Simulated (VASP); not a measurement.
# ZrTi (P4/mmm) in VASP: further runs

ZrTi is run at these levels: r2SCAN+D4; tasks: single point.

Program: VASP 6.6.1. These are calculated values, not measurements. Logs are shortened: lines on timing, memory, paths and dates and some standing lists are left out, and cuts for length are marked.

## (1) The cell of the first run

Symmetry: P4/mmm, No. 123, tetragonal system. Conventional cell: a = 3.059 Å, b = 3.059 Å, c = 4.127 Å, α = 90.00°, β = 90.00°, γ = 90.00°. Within 3.9 Å of Zr (site symmetry 4/mmm) lie 8 Ti at 2.99 Å and 4 Zr at 3.06 Å. Ti (site symmetry 4/mmm) has 8 Zr at 2.99 Å and 4 Ti at 3.06 Å within 3.9 Å.

## (2) Single point, r2SCAN+D4

Input file POSCAR:

```
ZrTi
1.0
    3.0591801475      0.0000000000      0.0000000000
    0.0000000000      3.0591801475      0.0000000000
    0.0000000000      0.0000000000      4.1266026931
Zr Ti
1 1
Direct
    0.5000000000      0.5000000000      0.5000000000
    0.0000000000      0.0000000000      0.0000000000
```

Input file INCAR.step1:

```
PREC     = Accurate       # precision mode
ENCUT    = 520            # plane-wave cutoff, eV
ISMEAR   = 1              # smearing method
SIGMA    = 0.3            # smearing width, eV
LREAL    = F              # projectors in reciprocal space
LASPH    = T              # aspherical terms in the spheres
NELM     = 80             # most SCF steps
NBANDS   = 19             # bands
GGA      = PE             # functional
ALGO     = Normal         # electronic algorithm
EDIFF    = 1E-4           # SCF threshold, eV
LWAVE    = T              # write WAVECAR
LCHARG   = F              # write CHGCAR
```

Input file INCAR.step2:

```
PREC     = Accurate       # precision mode
ENCUT    = 520            # plane-wave cutoff, eV
EDIFF    = 1E-7           # SCF threshold, eV
ISMEAR   = 1              # smearing method
SIGMA    = 0.3            # smearing width, eV
LREAL    = F              # projectors in reciprocal space
LASPH    = T              # aspherical terms in the spheres
NELM     = 80             # most SCF steps
ALGO     = Normal         # electronic algorithm
ISIF     = 2              # what is computed and relaxed
LWAVE    = F              # write WAVECAR
LCHARG   = F              # write CHGCAR
METAGGA  = R2SCAN         # meta-GGA
LMIXTAU  = T            
IVDW     = 13             # dispersion correction
VDW_S6   = 1.0          
VDW_S8   = 0.6018749    
VDW_A1   = 0.51559235   
VDW_A2   = 5.77342911   
NBANDS   = 19             # bands
ISTART   = 1
```

Input file KPOINTS:

```
Automatic mesh
0
Gamma
  9 9 7
```

Potentials or basis: VASP PAW PBE potentials, release 64 (Zr_sv, Ti_sv).

Launch:

```bash
$ cat potpaw_PBE.64/Zr_sv/POTCAR potpaw_PBE.64/Ti_sv/POTCAR > POTCAR
$ cp INCAR.step1 INCAR
$ mpirun -np 1 vasp_std > vasp.out
$ cp INCAR.step2 INCAR
$ mpirun -np 1 vasp_std > vasp.out
```

OUTCAR:

```text
PREC = Accurate
   ENCUT = 520
   EDIFF = 1E-7
   ISMEAR = 1
   LREAL = F
   LASPH = T
   NELM = 80
   ISIF = 2
   METAGGA = R2SCAN
   IVDW = 13
   ISTART = 1

 ion  position               nearest neighbor table
   1  0.500  0.500  0.500-   2 2.99   2 2.99   2 2.99   2 2.99   2 2.99   2 2.99   2 2.99   2 2.99

   2  0.000  0.000  0.000-   1 2.99   1 2.99   1 2.99   1 2.99   1 2.99   1 2.99   1 2.99   1 2.99

  LATTYP: Found a simple tetragonal cell.
 ALAT       =     3.0591801475
 C/A-ratio  =     1.3489243830

  Lattice vectors:

 A1 = (   3.0591801475,   0.0000000000,   0.0000000000)
 A2 = (   0.0000000000,   3.0591801475,   0.0000000000)
 A3 = (   0.0000000000,   0.0000000000,   4.1266026931)

Analysis of symmetry for initial positions (statically):
=====================================================================
 Subroutine PRICEL returns:
 Original cell was already a primitive cell.

 Routine SETGRP: Setting up the symmetry group for a
 simple tetragonal supercell.

 Subroutine GETGRP returns: Found 16 space group operations
 (whereof 16 operations were pure point group operations)
 out of a pool of 16 trial point group operations.

The static configuration has the point symmetry D_4h.

Analysis of symmetry for dynamics (positions and initial velocities):
=====================================================================
 Subroutine PRICEL returns:
 Original cell was already a primitive cell.

 Routine SETGRP: Setting up the symmetry group for a
 simple tetragonal supercell.

 Subroutine GETGRP returns: Found 16 space group operations
 (whereof 16 operations were pure point group operations)
 out of a pool of 16 trial point group operations.

The dynamic configuration has the point symmetry D_4h.

 Subroutine INISYM returns: Found 16 space group operations
 (whereof 16 operations are pure point group operations),
 and found     1 'primitive' translations

----------------------------------------------------------------------------------------

                                     Primitive cell

  volume of cell :      38.6192

  direct lattice vectors                    reciprocal lattice vectors
     3.059180147  0.000000000  0.000000000     0.326884966  0.000000000  0.000000000
     0.000000000  3.059180147  0.000000000     0.000000000  0.326884966  0.000000000
     0.000000000  0.000000000  4.126602693     0.000000000  0.000000000  0.242330090

  length of vectors
     3.059180147  3.059180147  4.126602693     0.326884966  0.326884966  0.242330090

  position of ions in fractional coordinates (direct lattice)
     0.500000000  0.500000000  0.500000000
     0.000000000  0.000000000  0.000000000

  ion indices of the primitive-cell ions
   primitive index   ion index
                 1           1
                 2           2

----------------------------------------------------------------------------------------

 KPOINTS: Automatic mesh

Automatic generation of k-mesh.
 Grid dimensions read from file:
 generate k-points for:    9    9    7

 Generating k-lattice:

  Cartesian coordinates                     Fractional coordinates (reciprocal lattice)
     0.036320552  0.000000000  0.000000000     0.111111111  0.000000000  0.000000000
     0.000000000  0.036320552  0.000000000     0.000000000  0.111111111  0.000000000
     0.000000000  0.000000000  0.034618584     0.000000000  0.000000000  0.142857143

  Length of vectors
     0.036320552  0.036320552  0.034618584

  Shift w.r.t. Gamma in fractional coordinates (k-lattice)
     0.000000000  0.000000000  0.000000000

 Subroutine IBZKPT returns following result:
 ===========================================

 Found     60 irreducible k-points:

 Following reciprocal coordinates:
            Coordinates               Weight
  0.000000  0.000000  0.000000      1.000000
  0.111111  0.000000  0.000000      4.000000
  0.222222  0.000000  0.000000      4.000000
  0.333333  0.000000  0.000000      4.000000
  0.444444  0.000000  0.000000      4.000000
  0.111111  0.111111  0.000000      4.000000
[... 16 lines left out ...]
  0.333333  0.111111  0.142857     16.000000
  0.444444  0.111111  0.142857     16.000000
 [... further k-points ...]
   k-points           NKPTS =     60   k-points in BZ     NKDIM =     60   number of bands    NBANDS=     19
   number of dos      NEDOS =    301   number of ions     NIONS =      2
   total plane-waves  NPLWV =  18432
   dimension x,y,z NGX =    24 NGY =   24 NGZ =   32
   dimension x,y,z NGXF=    48 NGYF=   48 NGZF=   64
   ions per type =               1   1
   NGX,Y,Z   is equivalent  to a cutoff of  13.04, 13.04, 12.89 a.u.
   NGXF,Y,Z  is equivalent  to a cutoff of  26.08, 26.08, 25.78 a.u.
 SYSTEM =  unknown system
   PREC   = accura    normal or accurate (medium, high low for compatibility)
   ISTART =      1    job   : 0-new  1-cont  2-samecut
   ICHARG =      0    charge: 1-file 2-atom 10-const
   ISPIN  =      1    spin polarized calculation?
   LNONCOLLINEAR =      F non collinear calculations
   LSORBIT =      F    spin-orbit coupling
   LASPH  =      T    aspherical Exc in radial PAW
   ENCUT  =  520.0 eV  38.22 Ry    6.18 a.u.   5.69  5.69  7.67*2*pi/ulx,y,z
   NELM   =     80;   NELMIN=  2; NELMDL=  0     # of ELM steps
   EDIFF  = 0.1E-06   stopping-criterion for ELM
   LREAL  =      F    real-space projection
   EDIFFG = 0.1E-05   stopping-criterion for IOM
   NSW    =      0    number of steps for IOM
   IBRION =     -1    ionic relax: 0-MD 1-quasi-New 2-CG
   NFREE  =      0    steps in history (QN), initial steepest desc. (CG)
   ISIF   =      2    stress and relaxation
   ISYM   =      2    0-nonsym 1-usesym 2-fastsym
   POTIM  = 0.5000    time-step for ionic-motion
   TEBEG  =    0.0;   TEEND  =   0.0 temperature during run
   PSTRESS=    0.0 pullay stress
   NELECT =      24.0000    total number of electrons
   NUPDOWN=      -1.0000    fix difference up-down
   EMIN   =  10.00;   EMAX   =-10.00  energy-range for DOS
   EFERMI =   0.00;   METHOD = LEGACY
   ISMEAR =     1;   SIGMA  =   0.30  broadening in eV -4-tet -1-fermi 0-gaus
   EFERMI_NEDOS =   21; number of points for ismear=-14 and -15
   IALGO  =     38    algorithm
   IMIX   =      4    mixing-type and parameters
     AMIX     =   0.40;   BMIX     =  1.00
     AMIX_MAG =   1.60;   BMIX_MAG =  1.00
  volume/ion in A,a.u.               =      19.31       130.31
  Fermi-wavevector in a.u.,A,eV,Ry     =   1.397047  2.640036 26.555036  1.951740
  Thomas-Fermi vector in A             =   2.520341
   LORBIT       =      0    0 simple, 1 ext, 2 COOP (PROOUT), +10 PAW based schemes
   METAGGA = R2SCAN    functional components
   LHFCALC =     F    Hartree Fock is set to
   AEXX    =    0.0000 exact exchange contribution
   IVDW    =    13    specifies the selected vdW correction
   LEPSILON=     F    determine dielectric tensor
   LRPA    =     F    only Hartree local field effects (RPA)
 non-spin polarized calculation
 Methfessel and Paxton  Order N= 1 SIGMA  =   0.30
  energy-cutoff  :      520.00
  volume of cell :       38.62
 maximum number of plane-waves:      1053
 NGX is ok and might be reduce to    24
   NGX = 11   NGY = 11   NGZ = 15

 number of electron      24.0000006 magnetization

 Free energy of the ion-electron system (eV)
  ---------------------------------------------------
  ext. energy  EPLUGINS =         0.00000000
  ---------------------------------------------------
  free energy    TOTEN  =       -35.45738590 eV

  energy without entropy =      -35.45482547  energy(sigma->0) =      -35.45653242

 E-fermi :   9.1935     XC(G=0): -12.4194

 val. band max:        9.1915550420   @ k =   0.4444   0.2222   0.0000
 cond. band min:       9.2101952622   @ k =   0.4444   0.2222   0.4286
 fundamental gap:      0.0186402202
 Fermi energy:         9.1934835422

 k-point     1 :       0.0000    0.0000    0.0000
  band No.  band energies     occupation
      1     -49.9393      2.00000
      2     -40.7574      2.00000
      3     -25.2065      2.00000
      4     -25.0190      2.00000
      5     -25.0190      2.00000
      6     -18.1195      2.00000
[... 11 lines left out ...]
     18      14.6165     -0.00000
     19      14.6168     -0.00000

 k-point     2 :       0.1111    0.0000    0.0000
  band No.  band energies     occupation
      1     -49.9364      2.00000
      2     -40.7472      2.00000
      3     -25.2014      2.00000
      4     -25.0466      2.00000
      5     -25.0162      2.00000
      6     -18.1123      2.00000
[... 11 lines left out ...]
     18      14.3042     -0.00000
     19      14.4999     -0.00000

 k-point     3 :       0.2222    0.0000    0.0000
  band No.  band energies     occupation
      1     -49.9290      2.00000
      2     -40.7215      2.00000
      3     -25.1885      2.00000
      4     -25.1161      2.00000
      5     -25.0092      2.00000
      6     -18.1076      2.00000
[... 11 lines left out ...]
     18      13.2371     -0.00000
     19      14.1737     -0.00000

 k-point     4 :       0.3333    0.0000    0.0000
  band No.  band energies     occupation
      1     -49.9206      2.00000
      2     -40.6920      2.00000
      3     -25.1942      2.00000
      4     -25.1738      2.00000
      5     -25.0012      2.00000
      6     -18.3939      2.00000
[... 407 lines left out ...]
     18      12.9716     -0.00000
     19      14.0510     -0.00000

 k-point    23 :       0.3333    0.1111    0.1429
  band No.  band energies     occupation
      1     -49.9177      2.00000
      2     -40.6816      2.00000
      3     -25.1947      2.00000
      4     -25.1722      2.00000
      5     -25.0291      2.00000
      6     -18.3743      2.00000
[... 11 lines left out ...]
     18      13.0745     -0.00000
     19      13.9581     -0.00000

 k-point    24 :       0.4444    0.1111    0.1429
  band No.  band energies     occupation
      1     -49.9123      2.00000
      2     -40.6620      2.00000
      3     -25.2453      2.00000
      4     -25.1652      2.00000
      5     -25.0240      2.00000
      6     -18.5513      2.00000
[... 11 lines left out ...]
     18      13.4501     -0.00000
     19      13.8656     -0.00000

 [... further k-points ...]

------------------------ aborting loop because EDIFF is reached ----------------------------------------

  DFT-D4 for vdW energy calculation

  Edisp (eV):   -0.13782

  FORCE on cell =-STRESS in cart. coord.  units (eV):
  Direction    XX          YY          ZZ          XY          YZ          ZX
  --------------------------------------------------------------------------------------
  -------------------------------------------------------------------------------------
  Total       1.24963     1.24963     1.21910     0.00000     0.00000     0.00000
  in kB      51.84271    51.84271    50.57643     0.00000     0.00000     0.00000
  external pressure =       51.42 kB  Pullay stress =        0.00 kB

 VOLUME and BASIS-vectors are now :
 -----------------------------------------------------------------------------
  energy-cutoff  :      520.00
  volume of cell :       38.62
      direct lattice vectors                 reciprocal lattice vectors
     3.059180147  0.000000000  0.000000000     0.326884966  0.000000000  0.000000000
     0.000000000  3.059180147  0.000000000     0.000000000  0.326884966  0.000000000
     0.000000000  0.000000000  4.126602693     0.000000000  0.000000000  0.242330090

 POSITION                                       TOTAL-FORCE (eV/Angst)
 -----------------------------------------------------------------------------------
      1.52959      1.52959      2.06330         0.000000      0.000000      0.000000
      0.00000      0.00000      0.00000         0.000000      0.000000      0.000000
 -----------------------------------------------------------------------------------
    total drift:                                0.000000      0.000000     -0.000000

  FREE ENERGIE OF THE ION-ELECTRON SYSTEM (eV)
  ---------------------------------------------------
  free  energy   TOTEN  =       -35.5952095729 eV

  energy  without entropy=      -35.5926491377  energy(sigma->0) =      -35.59435609
```

Run time: 1.8 min. Hardware: 1 thread of Intel Xeon Platinum 8259CL at 2.50GHz (Skylake/Cascade Lake), shared host; peak memory 0.19 GiB.

What came out:

- Free energy: -35.5952 eV
- Pressure: 5.1 GPa
- Band gap on the k mesh: zero (bands 12 and 13 overlap by 1.39 eV)
- Dispersion energy per atom: -0.069 eV

Caveat: the cell stands under pressure; so wide a smearing shifts energies and pressures; the PAW data sets were made with another functional, which shifts forces and pressure a little.

[end of part 1 of 2]
